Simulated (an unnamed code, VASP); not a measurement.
**SnS2: VASP beside the unnamed code**

Wanted: the spread between two codes on one cell, functional and k mesh. The cell comes out of the VASP series on this material, whose earlier steps may have relaxed, scaled or displaced it; both programs get it as it stands.

Method: plane waves, with VASP 6.6.1 beside it; relaxation of cell and atoms at PBE and relaxation of cell and atoms at PBEsol with D3(BJ), in the unnamed code.

### 1. Starting point

Symmetry: P-3m1, No. 164, trigonal system. Conventional cell: a = 3.701 Å, b = 3.701 Å, c = 6.727 Å, α = 90.00°, β = 90.00°, γ = 120.00°. Nearest to Sn lie 6 S at 2.60 Å. Nearest to S lie 3 Sn at 2.60 Å. Farther neighbours and most contacts between anions are not listed.

### 2. The unnamed code: relaxation of cell and atoms, PBE

The unnamed code runs on its default PAW (the set named soft_2) files.

The relaxed volume is the usual yardstick between codes: its relative difference is about their pressure difference at one cell divided by the bulk modulus.

The input, input.yaml:

```yaml
crystal:
  lattice:
    - [3.7011000684, 0.0, 0.0]
    - [-1.8505500342, 3.2052466812, 0.0]
    - [0.0, 0.0, 6.7274858127]
  atoms:
    - { symbol: Sn, position: [0.0, 0.0, 0.0] }
    - { symbol: S, position: [0.6666666667, 0.3333333333, 0.7803396278] }
    - { symbol: S, position: [0.3333333333, 0.6666666667, 0.2196603722] }
hamiltonian:
  xc: pbe
  pseudopotentials: { kind: paw }
kpoints:
  mp_grid: { grid: [10, 10, 6] }
scf:
  occupations: { method: gaussian, width: 0.03 }
relax:
  f_tol: 0.01
  max_steps: 60
  cell: { stress_tol: 0.05 }
output:
  forces: true
  stress: true
```

Run with:

```console
$ dft run input.yaml --threads 4 --pin off --max-ram 9216MiB --backend cpu --events-out ev --progress --plain --runs-dir out
```

Numbers of over 12 decimals in the logs are rounded to 6 here.

The log of the run:

```text
Engine: dft, aarch64-unknown-linux-gnu
Pseudopotentials: kind: paw
Pseudopotential: Sn, paw, valence charge 14, recommended cutoff 420 eV (normal), Sn.paw
Pseudopotential: S, paw, valence charge 6, recommended cutoff 420 eV (normal), S.paw
Functional definition: PBE
  parameter kappa = 0.804
  parameter beta = 0.066725
  exchange = pbe_x(kappa = kappa, mu = beta*pi^2/3)
  correlation = pbe_c(beta = beta)
Crystal: 3 atoms, lattice volume = 79.808 Å³
Basis set: ecut = 420 eV, 1559 PW (Γ), exchange–correlation on 50×50×90 points (8 copies of the dense FFT grid, shifted against one another)
Bands: 17, of which v1, the nominal top of the filled ones, is band 13 counted from 1 (12 counted from 0)
Symmetry: 12 space group operations
Space group: P-3m1 (ITA 164), of the structure as read, at distance tolerance 4.3e-5 Å
k-points: 72 of 600
Non-local potential: Sn, projectors of the file, l = 0: 2, l = 1: 2, l = 2: 2, l = 3: 2
Non-local potential: S, projectors of the file, l = 0: 2, l = 1: 2, l = 2: 2
PAW form: soft (Blöchl's): semilocal exchange-correlation on the pseudo side does not see the compensation charge
PAW one-centre angular grid: Sn, 590 points (default); XC on 64 Gauss nodes
PAW one-centre angular grid: S, 110 points (default); XC on 64 Gauss nodes
Initial density: superposition of atomic densities (neutral atoms: chi_scale 0, normalization atom), corrected by the library's trained network
Initial wavefunctions: pseudopotential atomic-orbital guess
Functional: x = pbe(κ = 0.804, μ = 0.219515), c = pbe(β = 0.066725)
SCF iter   1: F=—  HF=-7829.484517 eV  |F-HF|=—  |Δ(HF+E_count)|=         —  Δρ=1.26e-3  dr2=1.22e-3  ethr=1.77e-3  ⟨swp⟩=6.4  Hψ=7299  notcnv=0
preconditioner: auto → Resta (q_TF=auto, 2.263 Å⁻¹)  ε∞=2.8  [insulator: Δε(μ)=1.542 eV  Ē_g=15.894 eV  σ=0.030 eV  W_gap=1.00  n_scr=22 (ndim 8)  ℏωp=21.2 eV  f_vac=0.150  D(μ)=0.00/eV (n_scr^D=0)  ε∞_Penn≈2.8]
SCF iter   2: F=—  HF=-7829.484028 eV  |F-HF|=—  |Δ(HF+E_count)|=   4.89e-4  Δρ=6.83e-4  dr2=2.77e-4  ethr=4.69e-6  ⟨swp⟩=2.0  Hψ=2737  notcnv=0
SCF iter   3: F=—  HF=-7829.484196 eV  |F-HF|=—  |Δ(HF+E_count)|=   1.68e-4  Δρ=2.56e-4  dr2=4.14e-5  ethr=1.07e-6  ⟨swp⟩=2.0  Hψ=2160  notcnv=0
SCF iter   4: F=—  HF=-7829.484269 eV  |F-HF|=—  |Δ(HF+E_count)|=   7.28e-5  Δρ=8.64e-5  dr2=6.74e-6  ethr=1.59e-7  ⟨swp⟩=2.0  Hψ=1588  notcnv=0
SCF iter   5: F=—  HF=-7829.484276 eV  |F-HF|=—  |Δ(HF+E_count)|=   6.30e-6  Δρ=1.21e-5  dr2=1.88e-7  ethr=2.59e-8  ⟨swp⟩=2.0  Hψ=2160  notcnv=0
SCF iter   6: F=-7829.484276 eV  HF=-7829.484276 eV  |F-HF|=3.94e-9  |Δ(HF+E_count)|=   5.64e-7  Δρ=4.52e-6  dr2=1.49e-8  ethr=3.85e-10  ⟨swp⟩=5.0  Hψ=4285  notcnv=0
SCF 1 converged in 6 iterations: F = -7829.484276 eV  dr2 = 1.49e-8
  greatest PAW one-centre occupation: 0.993 electrons in one spin orbital (limit 2), on the Sn atom at site 0 (counted from 0), in its partial waves of l = 2
relax step   1: F+E_penalty+E_count = -7829.48427606 eV  Δ(F+E_penalty+E_count) = +0.000e0 eV  max|allowed force component| = 3.771e-3 eV/Å  Δτ_max = 0.0000 Å  P = +0.109 GPa  Ω = 79.808 Å³  (6 SCF iters, dr2 threshold 1.00e-7 eV, accepted)
[...]
relax step   2: F+E_penalty+E_count = -7829.48432576 eV  Δ(F+E_penalty+E_count) = -4.969e-5 eV  max|allowed force component| = 7.743e-3 eV/Å  Δτ_max = 0.0060 Å  P = +0.008 GPa  Ω = 80.229 Å³  energy of the carried Pulay correction = -9.083e-5 eV  (5 SCF iters, dr2 threshold 4.15e-8 eV, accepted)
[...]
relax step   3: F+E_penalty+E_count = -7829.48444296 eV  Δ(F+E_penalty+E_count) = -1.172e-4 eV  max|allowed force component| = 5.390e-3 eV/Å  Δτ_max = 0.0056 Å  P = -0.049 GPa  Ω = 80.607 Å³  energy of the carried Pulay correction = -1.715e-4 eV  (5 SCF iters, dr2 threshold 4.65e-8 eV, accepted)
[...]
relax step   4: F+E_penalty+E_count = -7829.48458847 eV  Δ(F+E_penalty+E_count) = -1.455e-4 eV  max|allowed force component| = 2.302e-3 eV/Å  Δτ_max = 0.0268 Å  P = -0.008 GPa  Ω = 82.030 Å³  energy of the carried Pulay correction = -4.715e-4 eV  (6 SCF iters, dr2 threshold 2.24e-8 eV, accepted)
[...]
relax step   5: F+E_penalty+E_count = -7829.48453997 eV  Δ(F+E_penalty+E_count) = +4.850e-5 eV  max|allowed force component| = 1.492e-3 eV/Å  Δτ_max = 0.0072 Å  P = +0.008 GPa  Ω = 82.418 Å³  energy of the carried Pulay correction = -5.525e-4 eV  (7 SCF iters, accepted)
[...]
relax step   6: F+E_penalty+E_count = -7829.48516141 eV  Δ(F+E_penalty+E_count) = -6.214e-4 eV  max|allowed force component| = 1.087e-3 eV/Å  Δτ_max = 0.0000 Å  P = +0.010 GPa  Ω = 82.418 Å³  stress off target by 1.90e-2 GPa  SCF on the basis re-selected at this cell (its energy is not comparable with the rows above)  (5 SCF iters)
basis re-selected at this cell: Δ(F+E_penalty+E_count) = -6.214e-4 eV, ΔP = +0.001 GPa vs the last step (what re-selecting the basis moved, of the pressure what is left beyond the Pulay correction that the steps carried, after the strain that the cell walked since its last selection, with what the two solves' SCF thresholds leave and, on support functions, any second-order correction that the steps lacked; it is no measure of the basis error at this ecutwfc). The dense FFT grid was sized anew with the basis: this SCF ran on 25×25×48 points, the steps before it on 25×25×45, so part of this shift can come from that change (see relax.cell in the input reference). [rest of the remark cut]
SCF converged after 5 iterations
Free energy (F): -7829.485161 eV
Harris-Foulkes:  -7829.485161 eV  (|F-HF|=2.09e-11)
Internal energy: -7829.485161 eV  (E = F + TS)
E sigma→0 (E₀):  -7829.485161 eV
Fermi energy:    4.775891 eV
--- Per-component energies (eV) ---
  E_band       = -177.132467
  E_kinetic    = 399.086637
  E_local      = -2178.714584  (includes V_loc(G=0)·N_el)
  E_nonlocal   = 26.843417
  E_hartree    = 1109.137253
  E_xc         = -574.043657
  E_vxc        = -267.820026  (∫ρ·V_xc dr)
  E_paw        = -5343.121734  (= ΣΔE_a)
  E_vpaw       = -374.802415  (= ΣTr[D̂ρ^β])
  E_aug_tail   = 0.000003  (compensation charges beyond the density's cutoff)
  E_ewald      = -1268.672495
  E_smearing   = -0.000000  (= −TS)
  E_closure    = -0.000000  (closes the sum)
  Σ components = -7829.485161   (vs F -7829.485161, Δ=0.00e0)
--- Forces (eV/Å), atoms counted from 1 ---
  atom   1  Sn     0.00000000     0.00000000     0.00000000
  atom   2  S     -0.00000000    -0.00000000    -0.00108695
  atom   3  S     -0.00000000     0.00000000     0.00108695
  max |Σ_I F_I| component: 7.40e-17 eV/Å
--- Stress (GPa, compression-positive) ---
        0.004876       0.000000       0.000000
        0.000000       0.004876       0.000000
        0.000000       0.000000       0.018976
  P = ⅓ Tr σ = 0.0096 GPa (0.096 kbar)
--- Relaxed structure (5 steps of the walk, 5 accepted, 1 SCFs on fresh bases) ---
  F+E_penalty+E_count = -7829.48516141 eV   max|allowed force component| = 1.087e-3 eV/Å   (the final SCF, on the basis selected at the relaxed cell)
  cell:  # Å, volume = 82.4183 Å³
    - [3.702482, 0, 0]
    - [-1.851241, 3.206443, 0]
    - [0, 0, 6.942360]
  atoms:
    - { symbol: Sn, position: [0, 0, 0] }
    - { symbol: S, position: [0.666667, 0.333333, 0.787104] }
    - { symbol: S, position: [0.333333, 0.666667, 0.212896] }
```

Elapsed: 8.1 s, on 4 threads of Arm Neoverse V1, shared host; peak memory 0.44 GiB; 30 s of CPU time.

### 3. VASP: relaxation of cell and atoms, PBE

The same cell, functional, mesh and smearing now go to VASP, with its own data sets and cutoff.

Lines of VASP's logs that name or quote its potential files are left out.

The input, INCAR:

```
SYSTEM = SnS2
PREC = Accurate
ENCUT = 450
EDIFF = 1E-07
NELM = 100
ISMEAR = 0
SIGMA = 0.03
LREAL = .FALSE.
ALGO = Normal
GGA = PE
NBANDS = 19
LORBIT = 11
LWAVE = .FALSE.
LCHARG = .FALSE.
KPAR = 4
IBRION = 2
NSW = 50
ISIF = 3
EDIFFG = -0.002
```

The input, POSCAR:

```
SnS2
1.0
    3.7011000684      0.0000000000      0.0000000000
   -1.8505500342      3.2052466812      0.0000000000
    0.0000000000      0.0000000000      6.7274858127
Sn S
1 2
Direct
    0.0000000000      0.0000000000      0.0000000000
    0.6666666667      0.3333333333      0.7803396278
    0.3333333333      0.6666666667      0.2196603722
```

The input, KPOINTS:

```
Automatic mesh
0
Gamma
10 10 6
0 0 0
```

Potentials, in the order of the species: Sn_d and S (PBE family, release 64).

Run with:

```console
$ mpirun -np 4 vasp_std
```

The log of the run:

```text
[banner, memory and clock lines left out]
running    4 mpi-ranks, on    1 nodes
 distrk:  each k-point on    1 cores,    4 groups
 distr:  one band on    1 cores,    1 groups

 POSCAR found type information on POSCAR SnS
 POSCAR found :  2 types and       3 ions
 LDA part: xc-table for (Slater+PW92), standard interpolation
 POSCAR, INCAR and KPOINTS ok, starting setup
 FFT: planning ... GRIDC
 FFT: planning ... GRID_SOFT
 FFT: planning ... GRID
 WAVECAR not read
 entering main loop
       N       E                     dE             d eps       ncg     rms          rms(c)
DAV:   1     0.198598975654E+03    0.19860E+03   -0.11494E+04  2778   0.141E+03
DAV:   2     0.903201438551E+01   -0.18957E+03   -0.18323E+03  3041   0.358E+02
DAV:   3    -0.129115609772E+02   -0.21944E+02   -0.21523E+02  3251   0.116E+02
DAV:   4    -0.137171762853E+02   -0.80562E+00   -0.80391E+00  3494   0.240E+01
DAV:   5    -0.137394969768E+02   -0.22321E-01   -0.22319E-01  4053   0.386E+00    0.814E+00
DAV:   6    -0.132428319415E+02    0.49667E+00   -0.10753E+00  4228   0.111E+01    0.592E+00
DAV:   7    -0.132196039996E+02    0.23228E-01   -0.29356E-01  3354   0.342E+00    0.192E+00
DAV:   8    -0.132186127442E+02    0.99126E-03   -0.27731E-02  3826   0.165E+00    0.594E-01
DAV:   9    -0.132190440484E+02   -0.43130E-03   -0.27588E-03  3255   0.417E-01    0.154E-01
DAV:  10    -0.132190509061E+02   -0.68577E-05   -0.33979E-04  3670   0.126E-01    0.679E-02
DAV:  11    -0.132191090961E+02   -0.58190E-04   -0.81409E-05  3030   0.562E-02    0.232E-02
DAV:  12    -0.132191088509E+02    0.24527E-06   -0.36394E-06  3756   0.146E-02    0.173E-02
DAV:  13    -0.132191110546E+02   -0.22038E-05   -0.42003E-06  3042   0.137E-02    0.675E-03
DAV:  14    -0.132191110174E+02    0.37226E-07   -0.18141E-07  2879   0.270E-03
   1 F= -.13219111E+02 E0= -.13219111E+02  d E =-.132191E+02
[... from here on, the cycles between the ionic steps are left out ...]
   2 F= -.13219121E+02 E0= -.13219121E+02  d E =-.981304E-05
   3 F= -.13219124E+02 E0= -.13219124E+02  d E =-.130927E-04
   4 F= -.13219129E+02 E0= -.13219129E+02  d E =-.450411E-05
  19 F= -.13219409E+02 E0= -.13219409E+02  d E =-.349262E-04
  20 F= -.13219410E+02 E0= -.13219410E+02  d E =-.360072E-04
  21 F= -.13219416E+02 E0= -.13219416E+02  d E =-.576565E-05
  22 F= -.13219424E+02 E0= -.13219424E+02  d E =-.145572E-04
  23 F= -.13219428E+02 E0= -.13219428E+02  d E =-.304527E-05
  24 F= -.13219428E+02 E0= -.13219428E+02  d E =-.378819E-05
  25 F= -.13219428E+02 E0= -.13219428E+02  d E =-.375381E-05
  26 F= -.13219430E+02 E0= -.13219430E+02  d E =-.207565E-05
  27 F= -.13219433E+02 E0= -.13219433E+02  d E =-.427050E-05
  28 F= -.13219435E+02 E0= -.13219435E+02  d E =-.203279E-05
 trial-energy change:   -0.000002  1 .order   -0.000002   -0.000003   -0.000000
 step:   0.9430(harm=  1.0449)  dis= 0.00040  next Energy=   -13.219435 (dE=-0.206E-05)
 bond charge predicted
       N       E                     dE             d eps       ncg     rms          rms(c)
DAV:   1    -0.132194346151E+02   -0.88798E-07   -0.52920E-06  2766   0.135E-02    0.177E-03
DAV:   2    -0.132194346322E+02   -0.17169E-07   -0.35146E-07  2868   0.521E-03
  29 F= -.13219435E+02 E0= -.13219435E+02  d E =-.211470E-05
 curvature:  -1.16 expect dE=-0.174E-05 dE for cont linesearch -0.692E-07
 trial: gam= 0.00000 g(F)=  0.186E-06 g(S)=  0.131E-05 ort = 0.777E-06 (trialstep = 0.875E+00)
 search vector abs. value=  0.149E-05
 reached required accuracy - stopping structural energy minimisation
```

From OUTCAR (step 3):

```text
ion  position               nearest neighbor table
   1  0.000  0.000  0.000-   2 2.60   3 2.60   2 2.60   3 2.60   2 2.60   3 2.60
   2  0.667  0.333  0.780-   1 2.60   1 2.60   1 2.60
   3  0.333  0.667  0.220-   1 2.60   1 2.60   1 2.60

  LATTYP: Found a hexagonal cell.
 ALAT       =     3.7011000684
 C/A-ratio  =     1.8176989782

 Subroutine GETGRP returns: Found 12 space group operations
 (whereof 12 operations were pure point group operations)

The static configuration has the point symmetry D_3d.

 Found     72 irreducible k-points:

   k-points           NKPTS =     72   k-points in BZ     NKDIM =     72   number of bands    NBANDS=     19

   dimension x,y,z NGX =    28 NGY =   28 NGZ =   48
   dimension x,y,z NGXF=    56 NGYF=   56 NGZF=   96

   ENCUT  =  450.0 eV  33.07 Ry    5.75 a.u.   6.40  6.40 11.64*2*pi/ulx,y,z

   NELECT =      26.0000    total number of electrons

 k-points in reciprocal lattice and weights: Automatic mesh
   0.00000000  0.00000000  0.00000000       0.002
   0.10000000 -0.00000000  0.00000000       0.010
   0.20000000 -0.00000000  0.00000000       0.010
   0.30000000 -0.00000000  0.00000000       0.010
   0.40000000 -0.00000000  0.00000000       0.010
   0.50000000 -0.00000000  0.00000000       0.005
   0.10000000  0.10000000  0.00000000       0.010
   0.20000000  0.10000000  0.00000000       0.020
   0.30000000  0.10000000  0.00000000       0.020
[...]
0.40000000  0.20000000  0.50000000       0.010
   0.30000000  0.30000000  0.50000000       0.010

 average (electrostatic) potential at core
       1-103.6701       2 -87.5795       3 -87.5795

 E-fermi :   2.8352

 k-point     1 :       0.0000    0.0000    0.0000
  band No.  band energies     occupation
    ...
      9       2.1905      2.00000
     10       2.1905      2.00000
     11       2.2819      2.00000
     12       2.5434      2.00000
     13       2.5434      2.00000
     14       4.7149      0.00000
     15       6.4593      0.00000
     16       8.0926      0.00000
     17       8.0926      0.00000
     18      10.4956      0.00000
    ...

 k-point     2 :       0.1000   -0.0000    0.0000
  band No.  band energies     occupation
    ...
      9       1.3957      2.00000
     10       1.8804      2.00000
     11       2.1388      2.00000
     12       2.3052      2.00000
     13       2.6434      2.00000
     14       5.1976      0.00000
     15       6.9660      0.00000
     16       7.8739      0.00000
     17       8.3202      0.00000
     18      10.8855      0.00000
    ...

 k-point     3 :       0.2000   -0.0000    0.0000
  band No.  band energies     occupation
    ...
      9       0.1896      2.00000
     10       1.3021      2.00000
     11       1.3681      2.00000
     12       2.3464      2.00000
     13       2.6520      2.00000
     14       5.4403      0.00000
     15       7.2816      0.00000
     16       8.5453      0.00000
     17       8.7979      0.00000
     18      10.4243      0.00000
    ...

  Total        0.0056175      0.0056175      0.0042483     -0.0000000      0.0000000      0.0000000
  in kB        0.1109881      0.1109881      0.0839368     -0.0000000      0.0000000      0.0000000
  external PRESSURE =       0.1019710 kB  Pullay stress =       0.0000000 kB

  energy-cutoff  :      450.00
  volume of cell :       81.09
      direct lattice vectors                 reciprocal lattice vectors
     3.700070726 -0.000000000 -0.000000000     0.270265104  0.156037631  0.000000000
    -1.850035363  3.204355245 -0.000000000     0.000000000  0.312075261  0.000000000
    -0.000000000 -0.000000000  6.839547869     0.000000000  0.000000000  0.146208495

 POSITION                                       TOTAL-FORCE (eV/Angst)
 -----------------------------------------------------------------------------------
     -1.85004      3.20436     -0.00000         0.000000     -0.000000      0.000000
      1.85004      1.06812      5.36113        -0.000000     -0.000000      0.001388
     -0.00000      2.13624      1.47841         0.000000      0.000000     -0.001388
 -----------------------------------------------------------------------------------
    total drift:                                0.000000      0.000000     -0.000000

  FREE ENERGIE OF THE ION-ELECTRON SYSTEM (eV)
  ---------------------------------------------------
  free  energy   TOTEN  =       -13.2194346322 eV

  energy  without entropy=      -13.2194346322  energy(sigma->0) =      -13.21943463

 reached required accuracy - stopping structural energy minimisation

 total charge
# of ion       s       p       d       tot
------------------------------------------
    1        1.021   1.008  10.129  12.158
    2        1.364   2.327   0.000   3.691
    3        1.364   2.327   0.000   3.691
--------------------------------------------------
tot          3.749   5.662  10.129  19.540

[... 3 further parts left out ...]
```

CONTCAR:

```
SnS2
   1.00000000000000
     3.7000707264855790   -0.0000000000000000   -0.0000000000000002
    -1.8500353632427895    3.2043552449529167   -0.0000000000000002
    -0.0000000000000000   -0.0000000000000001    6.8395478689003744
  Sn              S
     1     2
Direct
     0.0000000000000000    1.0000000000000000    0.0000000000000000
     0.6666666667000030    0.3333333332999970    0.7838434032057898
     0.3333333332999970    0.6666666667000030    0.2161565967942102
```

### 4. Differences

Known differences besides the PAW data sets themselves: both relaxations stop at a tolerance, which leaves soft axes loose, and VASP keeps its plane-wave basis; the cutoff is 420 eV in the unnamed code and 450 eV in VASP; VASP leaves aspherical gradient terms in its spheres out (LASPH is not set), the unnamed code keeps them; the unnamed code adds a Pulay correction to the stress that steers its cell, VASP none. Total energies have different zeros and are not compared.

The two programs side by side:

```tsv
quantity	unnamed code	VASP	difference
volume (Å³)	82.42	81.09	+1.64 %
edge a after relaxation, in the typed setting (Å)	3.703	3.700	+0.06 %
edge c after relaxation, in the typed setting (Å)	6.942	6.840	+1.50 %
```

The walks stopped with 0.01 GPa left in the unnamed code and 0.01 GPa in VASP; each walk ends within a tolerance, so the volume difference is uncertain by about these residues over the bulk modulus, most in soft cells.

A further unnamed-code single point at VASP's end cell gives 0.10 GPa where VASP has 0.01 GPa.

(Continued in part 2 of 2.)

[Lines on the potential files, build, host, timing and source positions are cut from VASP's logs without a mark.]

[Logs are printed without paths, hosts, clocks, repeated set-up lines and the standing remarks that a program may print on its own settings, such as how far it seeks lower states.]

[Hosts, paths, dates, database ids (printed as entryN), source tags and the programs' standing remarks are cut or masked in the printed files.]
